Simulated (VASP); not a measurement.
# Rb3Cd (Fm-3m) in VASP: notebook, part 2 of 2

VASP 6.6.1.

**4. Single point, r2SCAN**

This run uses another cell than the first one, of 60.87 Å³/atom, 1.058 times its volume.

File POSCAR:

```
Rb3Cd
1.0
    0.0000000000      4.9561515120      4.9561515120
    4.9561515120      0.0000000000      4.9561515120
    4.9561515120      4.9561515120      0.0000000000
Rb Cd
3 1
Direct
    0.2500000000      0.2500000000      0.2500000000
    0.7500000000      0.7500000000      0.7500000000
    0.5000000000      0.5000000000      0.5000000000
    0.0000000000      0.0000000000      0.0000000000
```

File INCAR.step1:

```
PREC = Accurate
ENCUT = 520
ISMEAR = 1
SIGMA = 0.1
LREAL = F
LASPH = T
NELM = 60
NBANDS = 28
GGA = PE
ALGO = Normal
EDIFF = 1E-4
LWAVE = T
LCHARG = F
```

File INCAR.step2:

```
PREC = Accurate
ENCUT = 520
EDIFF = 1E-7
ISMEAR = 1
SIGMA = 0.1
LREAL = F
LASPH = T
NELM = 60
ALGO = Normal
ISIF = 2
LWAVE = F
LCHARG = F
METAGGA = R2SCAN
LMIXTAU = T
NBANDS = 28
ISTART = 1
```

File KPOINTS:

```
Automatic mesh
0
Gamma
  4 4 4
```

Potentials or basis: VASP PAW PBE potentials, release 64 (Rb_sv, Cd).

Command:

```bash
cat potpaw_PBE.64/Rb_sv/POTCAR potpaw_PBE.64/Cd/POTCAR > POTCAR
cp INCAR.step1 INCAR
mpirun -np 1 vasp_std > vasp.out
cp INCAR.step2 INCAR
mpirun -np 1 vasp_std > vasp.out
```

OUTCAR:

```text
PREC = Accurate
   ENCUT = 520
   EDIFF = 1E-7
   ISMEAR = 1
   LREAL = F
   LASPH = T
   NELM = 60
   ISIF = 2
   METAGGA = R2SCAN
   ISTART = 1

 ion  position               nearest neighbor table
   1  0.250  0.250  0.250-   4 4.29   4 4.29   4 4.29   3 4.29   4 4.29   3 4.29   3 4.29   3 4.29
                             2 4.96   2 4.96   2 4.96   2 4.96   2 4.96   2 4.96
   2  0.750  0.750  0.750-   3 4.29   3 4.29   3 4.29   3 4.29   4 4.29   4 4.29   4 4.29   4 4.29
                             1 4.96   1 4.96   1 4.96   1 4.96   1 4.96   1 4.96
   3  0.500  0.500  0.500-   1 4.29   1 4.29   1 4.29   1 4.29   2 4.29   2 4.29   2 4.29   2 4.29

   4  0.000  0.000  0.000-   2 4.29   2 4.29   2 4.29   1 4.29   2 4.29   1 4.29   1 4.29   1 4.29

  LATTYP: Found a face centered cubic cell.
 ALAT       =     9.9123030240

  Lattice vectors:

 A1 = (   0.0000000000,   4.9561515120,   4.9561515120)
 A2 = (   4.9561515120,   0.0000000000,   4.9561515120)
 A3 = (   4.9561515120,   4.9561515120,   0.0000000000)

Analysis of symmetry for initial positions (statically):
[... 159 lines left out ...]
  energy without entropy =      -61.48350421  energy(sigma->0) =      -61.49400132

 E-fermi :   0.5815     XC(G=0):  -6.8073

 val. band max:        0.5783885982   @ k =  -0.2500   0.2500   0.0000
 cond. band min:       1.0631422366   @ k =   0.5000   0.5000   0.0000
 fundamental gap:      0.4847536384
 Fermi energy:         0.5815404153

 k-point     1 :       0.0000    0.0000    0.0000
  band No.  band energies     occupation
      1     -29.6611      2.00000
      2     -29.2217      2.00000
      3     -29.2169      2.00000
      4     -13.2229      2.00000
      5     -13.2229      2.00000
      6     -13.2229      2.00000
[... 237 lines left out ...]
     27       4.2204      0.00000
     28       4.2232      0.00000

------------------------ aborting loop because EDIFF is reached ----------------------------------------

  FORCE on cell =-STRESS in cart. coord.  units (eV):
  Direction    XX          YY          ZZ          XY          YZ          ZX
  --------------------------------------------------------------------------------------
  -------------------------------------------------------------------------------------
  Total       -0.2035903     -0.2035903     -0.2035903     -0.0000000     -0.0000000      0.0000000
  in kB       -1.3396887     -1.3396887     -1.3396887     -0.0000000     -0.0000000      0.0000000
  external PRESSURE =      -1.3396887 kB  Pullay stress =       0.0000000 kB

 VOLUME and BASIS-vectors are now :
 -----------------------------------------------------------------------------
  energy-cutoff  :      520.00
  volume of cell :      243.48
      direct lattice vectors                 reciprocal lattice vectors
     0.000000000  4.956151512  4.956151512    -0.100884729  0.100884729  0.100884729
     4.956151512  0.000000000  4.956151512     0.100884729 -0.100884729  0.100884729
     4.956151512  4.956151512  0.000000000     0.100884729  0.100884729 -0.100884729

 POSITION                                       TOTAL-FORCE (eV/Angst)
 -----------------------------------------------------------------------------------
      2.47808      2.47808      2.47808         0.000000      0.000000      0.000000
      7.43423      7.43423      7.43423        -0.000000     -0.000000     -0.000000
      4.95615      4.95615      4.95615        -0.000000     -0.000000      0.000000
      0.00000      0.00000      0.00000        -0.000000     -0.000000      0.000000
 -----------------------------------------------------------------------------------
    total drift:                                0.000000      0.000000     -0.000000

  FREE ENERGIE OF THE ION-ELECTRON SYSTEM (eV)
  ---------------------------------------------------
  free  energy   TOTEN  =       -61.4992498770 eV

  energy  without entropy=      -61.4835042122  energy(sigma->0) =      -61.49400132
```

OUTCAR.step1:

```text
PREC = Accurate
   ENCUT = 520
   ISMEAR = 1
   LREAL = F
[... 461 lines left out ...]
      2.47808      2.47808      2.47808         0.000000      0.000000      0.000000
      7.43423      7.43423      7.43423        -0.000000     -0.000000     -0.000000
      4.95615      4.95615      4.95615         0.000000      0.000000      0.000000
      0.00000      0.00000      0.00000         0.000000      0.000000      0.000000
 -----------------------------------------------------------------------------------
    total drift:                                0.000000      0.000000     -0.000000

  FREE ENERGIE OF THE ION-ELECTRON SYSTEM (eV)
  ---------------------------------------------------
  free  energy   TOTEN  =        -3.3639265599 eV

  energy  without entropy=       -3.3495504699  energy(sigma->0) =       -3.35913453
```

OSZICAR.step1:

```text
N       E                     dE             d eps       ncg     rms          rms(c)
DAV:   1     0.265007798586E+03    0.26501E+03   -0.16186E+04   448   0.112E+03
DAV:   2     0.208057106695E+02   -0.24420E+03   -0.24000E+03   504   0.262E+02
DAV:   3    -0.266412670725E+01   -0.23470E+02   -0.23302E+02   668   0.767E+01
DAV:   4    -0.336561424718E+01   -0.70149E+00   -0.70031E+00   584   0.114E+01
DAV:   5    -0.339250196431E+01   -0.26888E-01   -0.26886E-01   676   0.179E+00    0.268E+00
DAV:   6    -0.336869731602E+01    0.23805E-01   -0.54680E-02   508   0.133E+00    0.167E+00
DAV:   7    -0.336263501563E+01    0.60623E-02   -0.36337E-02   548   0.879E-01    0.512E-01
DAV:   8    -0.336367285950E+01   -0.10378E-02   -0.60856E-03   596   0.338E-01    0.101E-01
DAV:   9    -0.336390619412E+01   -0.23333E-03   -0.70532E-04   460   0.128E-01    0.252E-02
DAV:  10    -0.336392655989E+01   -0.20366E-04   -0.31645E-05   288   0.266E-02
   1 F= -.33639266E+01 E0= -.33591345E+01  d E =-.143761E-01
```

Run time: 6.5 min. Hardware: 1 thread of Intel Xeon Platinum 8259CL at 2.50GHz (Skylake/Cascade Lake), shared host; peak memory 0.45 GiB.

What came out:

* Free energy: -61.4992 eV
* Pressure: -0.1 GPa

Caveat: the PAW data sets were made with another functional, which shifts forces and pressure a little.

**5. Single point, r2SCAN**

This run uses another cell than the first one, of 62.54 Å³/atom, 1.087 times its volume.

File POSCAR:

```
Rb3Cd
1.0
    0.0000000000      5.0010060000      5.0010060000
    5.0010060000      0.0000000000      5.0010060000
    5.0010060000      5.0010060000      0.0000000000
Rb Cd
3 1
Direct
    0.2500000000      0.2500000000      0.2500000000
    0.7500000000      0.7500000000      0.7500000000
    0.5000000000      0.5000000000      0.5000000000
    0.0000000000      0.0000000000      0.0000000000
```

File INCAR.step1:

```
ALGO     = Normal         # electronic algorithm
EDIFF    = 1E-4           # SCF threshold, eV
ENCUT    = 520            # plane-wave cutoff, eV
GGA      = PE             # functional
ISMEAR   = 1              # smearing method
LASPH    = T              # aspherical terms in the spheres
LCHARG   = F              # write CHGCAR
LREAL    = F              # projectors in reciprocal space
LWAVE    = T              # write WAVECAR
NBANDS   = 28             # bands
NELM     = 60             # most SCF steps
PREC     = Accurate       # precision mode
SIGMA    = 0.1            # smearing width, eV
```

File INCAR.step2:

```
ALGO     = Normal         # electronic algorithm
EDIFF    = 1E-6           # SCF threshold, eV
ENCUT    = 520            # plane-wave cutoff, eV
ISIF     = 2              # what is computed and relaxed
ISMEAR   = 1              # smearing method
ISTART   = 1            
LASPH    = T              # aspherical terms in the spheres
LCHARG   = F              # write CHGCAR
LMIXTAU  = T            
LREAL    = F              # projectors in reciprocal space
LWAVE    = F              # write WAVECAR
METAGGA  = R2SCAN         # meta-GGA
NBANDS   = 28             # bands
NELM     = 60             # most SCF steps
PREC     = Accurate       # precision mode
SIGMA    = 0.1            # smearing width, eV
```

File KPOINTS:

```
k-points
0
Gamma
  4 4 4
```

Potentials or basis: VASP PAW PBE potentials, release 64 (Rb_sv, Cd).

Command:

```bash
cat potpaw_PBE.64/Rb_sv/POTCAR potpaw_PBE.64/Cd/POTCAR > POTCAR
cp INCAR.step1 INCAR
mpirun -np 1 vasp_std > vasp.out
cp INCAR.step2 INCAR
mpirun -np 1 vasp_std > vasp.out
```

OUTCAR:

```text
EDIFF = 1E-6
   ENCUT = 520
   ISIF = 2
   ISMEAR = 1
   ISTART = 1
   LASPH = T
   LREAL = F
   METAGGA = R2SCAN
   NELM = 60
   PREC = Accurate

 ion  position               nearest neighbor table
   1  0.250  0.250  0.250-   4 4.33   4 4.33   4 4.33   3 4.33   4 4.33   3 4.33   3 4.33   3 4.33
                             2 5.00   2 5.00   2 5.00   2 5.00   2 5.00   2 5.00
   2  0.750  0.750  0.750-   3 4.33   3 4.33   3 4.33   3 4.33   4 4.33   4 4.33   4 4.33   4 4.33
                             1 5.00   1 5.00   1 5.00   1 5.00   1 5.00   1 5.00
   3  0.500  0.500  0.500-   1 4.33   1 4.33   1 4.33   1 4.33   2 4.33   2 4.33   2 4.33   2 4.33

   4  0.000  0.000  0.000-   2 4.33   2 4.33   2 4.33   1 4.33   2 4.33   1 4.33   1 4.33   1 4.33

  LATTYP: Found a face centered cubic cell.
 ALAT       =    10.0020120000

  Lattice vectors:

 A1 = (   0.0000000000,   5.0010060000,   5.0010060000)
 A2 = (   5.0010060000,   0.0000000000,   5.0010060000)
 A3 = (   5.0010060000,   5.0010060000,   0.0000000000)

Analysis of symmetry for initial positions (statically):
=====================================================================
 Subroutine PRICEL returns:
 Original cell was already a primitive cell.

 Routine SETGRP: Setting up the symmetry group for a
 face centered cubic supercell.

 Subroutine GETGRP returns: Found 48 space group operations
 (whereof 48 operations were pure point group operations)
 out of a pool of 48 trial point group operations.

The static configuration has the point symmetry O_h .

Analysis of symmetry for dynamics (positions and initial velocities):
=====================================================================
 Subroutine PRICEL returns:
 Original cell was already a primitive cell.

 Routine SETGRP: Setting up the symmetry group for a
 face centered cubic supercell.

 Subroutine GETGRP returns: Found 48 space group operations
[... 107 lines left out ...]
   IALGO  =     38    algorithm
   IMIX   =      4    mixing-type and parameters
     AMIX     =   0.40;   BMIX     =  1.00
     AMIX_MAG =   1.60;   BMIX_MAG =  1.00
  volume/ion in A,a.u.               =      62.54       422.03
  Fermi-wavevector in a.u.,A,eV,Ry     =   0.881108  1.665052 10.562893  0.776351
  Thomas-Fermi vector in A             =   2.001559
   LORBIT       =      0    0 simple, 1 ext, 2 COOP (PROOUT), +10 PAW based schemes
   METAGGA = R2SCAN    functional components
   LHFCALC =     F    Hartree Fock is set to
   AEXX    =    0.0000 exact exchange contribution
   IVDW    =     0    specifies the selected vdW correction
   LEPSILON=     F    determine dielectric tensor
   LRPA    =     F    only Hartree local field effects (RPA)
 non-spin polarized calculation
 Methfessel and Paxton  Order N= 1 SIGMA  =   0.10
  energy-cutoff  :      520.00
  volume of cell :      250.15
 maximum number of plane-waves:      6754
 NGX is ok and might be reduce to    54
   NGX = 27   NGY = 27   NGZ = 27

 number of electron      39.0000002 magnetization

 Free energy of the ion-electron system (eV)
  ---------------------------------------------------
  ext. energy  EPLUGINS =         0.00000000
  ---------------------------------------------------
  free energy    TOTEN  =       -61.49170933 eV

  energy without entropy =      -61.47643886  energy(sigma->0) =      -61.48661917

 E-fermi :   0.5044     XC(G=0):  -6.7227

 val. band max:        0.5016266944   @ k =  -0.2500   0.2500   0.0000
 cond. band min:       0.9634320603   @ k =   0.5000   0.5000   0.0000
 fundamental gap:      0.4618053659
 Fermi energy:         0.5044147890

 k-point     1 :       0.0000    0.0000    0.0000
  band No.  band energies     occupation
      1     -29.7322      2.00000
      2     -29.3149      2.00000
      3     -29.3107      2.00000
      4     -13.2908      2.00000
      5     -13.2908      2.00000
      6     -13.2908      2.00000
[... 237 lines left out ...]
     27       4.0899      0.00000
     28       4.1108      0.00000

------------------------ aborting loop because EDIFF is reached ----------------------------------------

  FORCE on cell =-STRESS in cart. coord.  units (eV):
  Direction    XX          YY          ZZ          XY          YZ          ZX
  --------------------------------------------------------------------------------------
  -------------------------------------------------------------------------------------
  Total       -0.3586912     -0.3586912     -0.3586912      0.0000000      0.0000000      0.0000000
  in kB       -2.2973606     -2.2973606     -2.2973606      0.0000000      0.0000000      0.0000000
  external PRESSURE =      -2.2973606 kB  Pullay stress =       0.0000000 kB

 VOLUME and BASIS-vectors are now :
 -----------------------------------------------------------------------------
  energy-cutoff  :      520.00
  volume of cell :      250.15
      direct lattice vectors                 reciprocal lattice vectors
     0.000000000  5.001006000  5.001006000    -0.099979884  0.099979884  0.099979884
     5.001006000  0.000000000  5.001006000     0.099979884 -0.099979884  0.099979884
     5.001006000  5.001006000  0.000000000     0.099979884  0.099979884 -0.099979884

 POSITION                                       TOTAL-FORCE (eV/Angst)
 -----------------------------------------------------------------------------------
      2.50050      2.50050      2.50050         0.000000     -0.000000      0.000000
      7.50151      7.50151      7.50151        -0.000000      0.000000     -0.000000
      5.00101      5.00101      5.00101        -0.000000      0.000000     -0.000000
      0.00000      0.00000      0.00000        -0.000000      0.000000     -0.000000
 -----------------------------------------------------------------------------------
    total drift:                                0.000000      0.000000     -0.000000

  FREE ENERGIE OF THE ION-ELECTRON SYSTEM (eV)
  ---------------------------------------------------
  free  energy   TOTEN  =       -61.4917093265 eV

  energy  without entropy=      -61.4764388557  energy(sigma->0) =      -61.48661917
```

OSZICAR.step1:

```text
N       E                     dE             d eps       ncg     rms          rms(c)
DAV:   1     0.262073700105E+03    0.26207E+03   -0.16087E+04   448   0.112E+03
DAV:   2     0.212013571197E+02   -0.24087E+03   -0.23597E+03   504   0.262E+02
DAV:   3    -0.255560966225E+01   -0.23757E+02   -0.23611E+02   656   0.755E+01
DAV:   4    -0.336417806620E+01   -0.80857E+00   -0.80659E+00   576   0.121E+01
DAV:   5    -0.339251279959E+01   -0.28335E-01   -0.28332E-01   680   0.185E+00    0.257E+00
DAV:   6    -0.337084511722E+01    0.21668E-01   -0.50757E-02   516   0.129E+00    0.160E+00
DAV:   7    -0.336528748100E+01    0.55576E-02   -0.35971E-02   540   0.849E-01    0.477E-01
DAV:   8    -0.336625373592E+01   -0.96625E-03   -0.55011E-03   624   0.324E-01    0.996E-02
DAV:   9    -0.336651410208E+01   -0.26037E-03   -0.68750E-04   468   0.128E-01    0.275E-02
DAV:  10    -0.336653259463E+01   -0.18493E-04   -0.29591E-05   288   0.255E-02
   1 F= -.33665326E+01 E0= -.33618232E+01  d E =-.141283E-01
```

Run time: 5.1 min. Hardware: 1 thread of Intel Xeon Platinum 8259CL at 2.50GHz (Skylake/Cascade Lake), shared host; peak memory 0.44 GiB.

Results:

* Free energy: -61.4917 eV
* Pressure: -0.2 GPa

Caveat: the PAW data sets were made with another functional, which shifts forces and pressure a little.

**6. The runs side by side**

```csv
cell,gap on the mesh (eV),pressure (GPa)
"a = 6.879 Å, angles 60.0°, 4 atoms",none,0.1
"a = 6.944 Å, angles 60.0°, 4 atoms",none,0.0
"a = 7.009 Å, angles 60.0°, 4 atoms",none,-0.1
"a = 7.072 Å, angles 60.0°, 4 atoms",none,-0.2
```

Alike in all rows: task single point; level r2SCAN; potentials or basis VASP PAW PBE potentials, release 64 (Rb_sv, Cd); no spin polarisation; k mesh 4 × 4 × 4; cutoff (eV) 520; smearing methfessel-paxton 0.1 eV.

Caveats: the PAW data sets were made with another functional, which shifts forces and pressure a little.

Absolute energies hang on the potentials; compare differences alone.
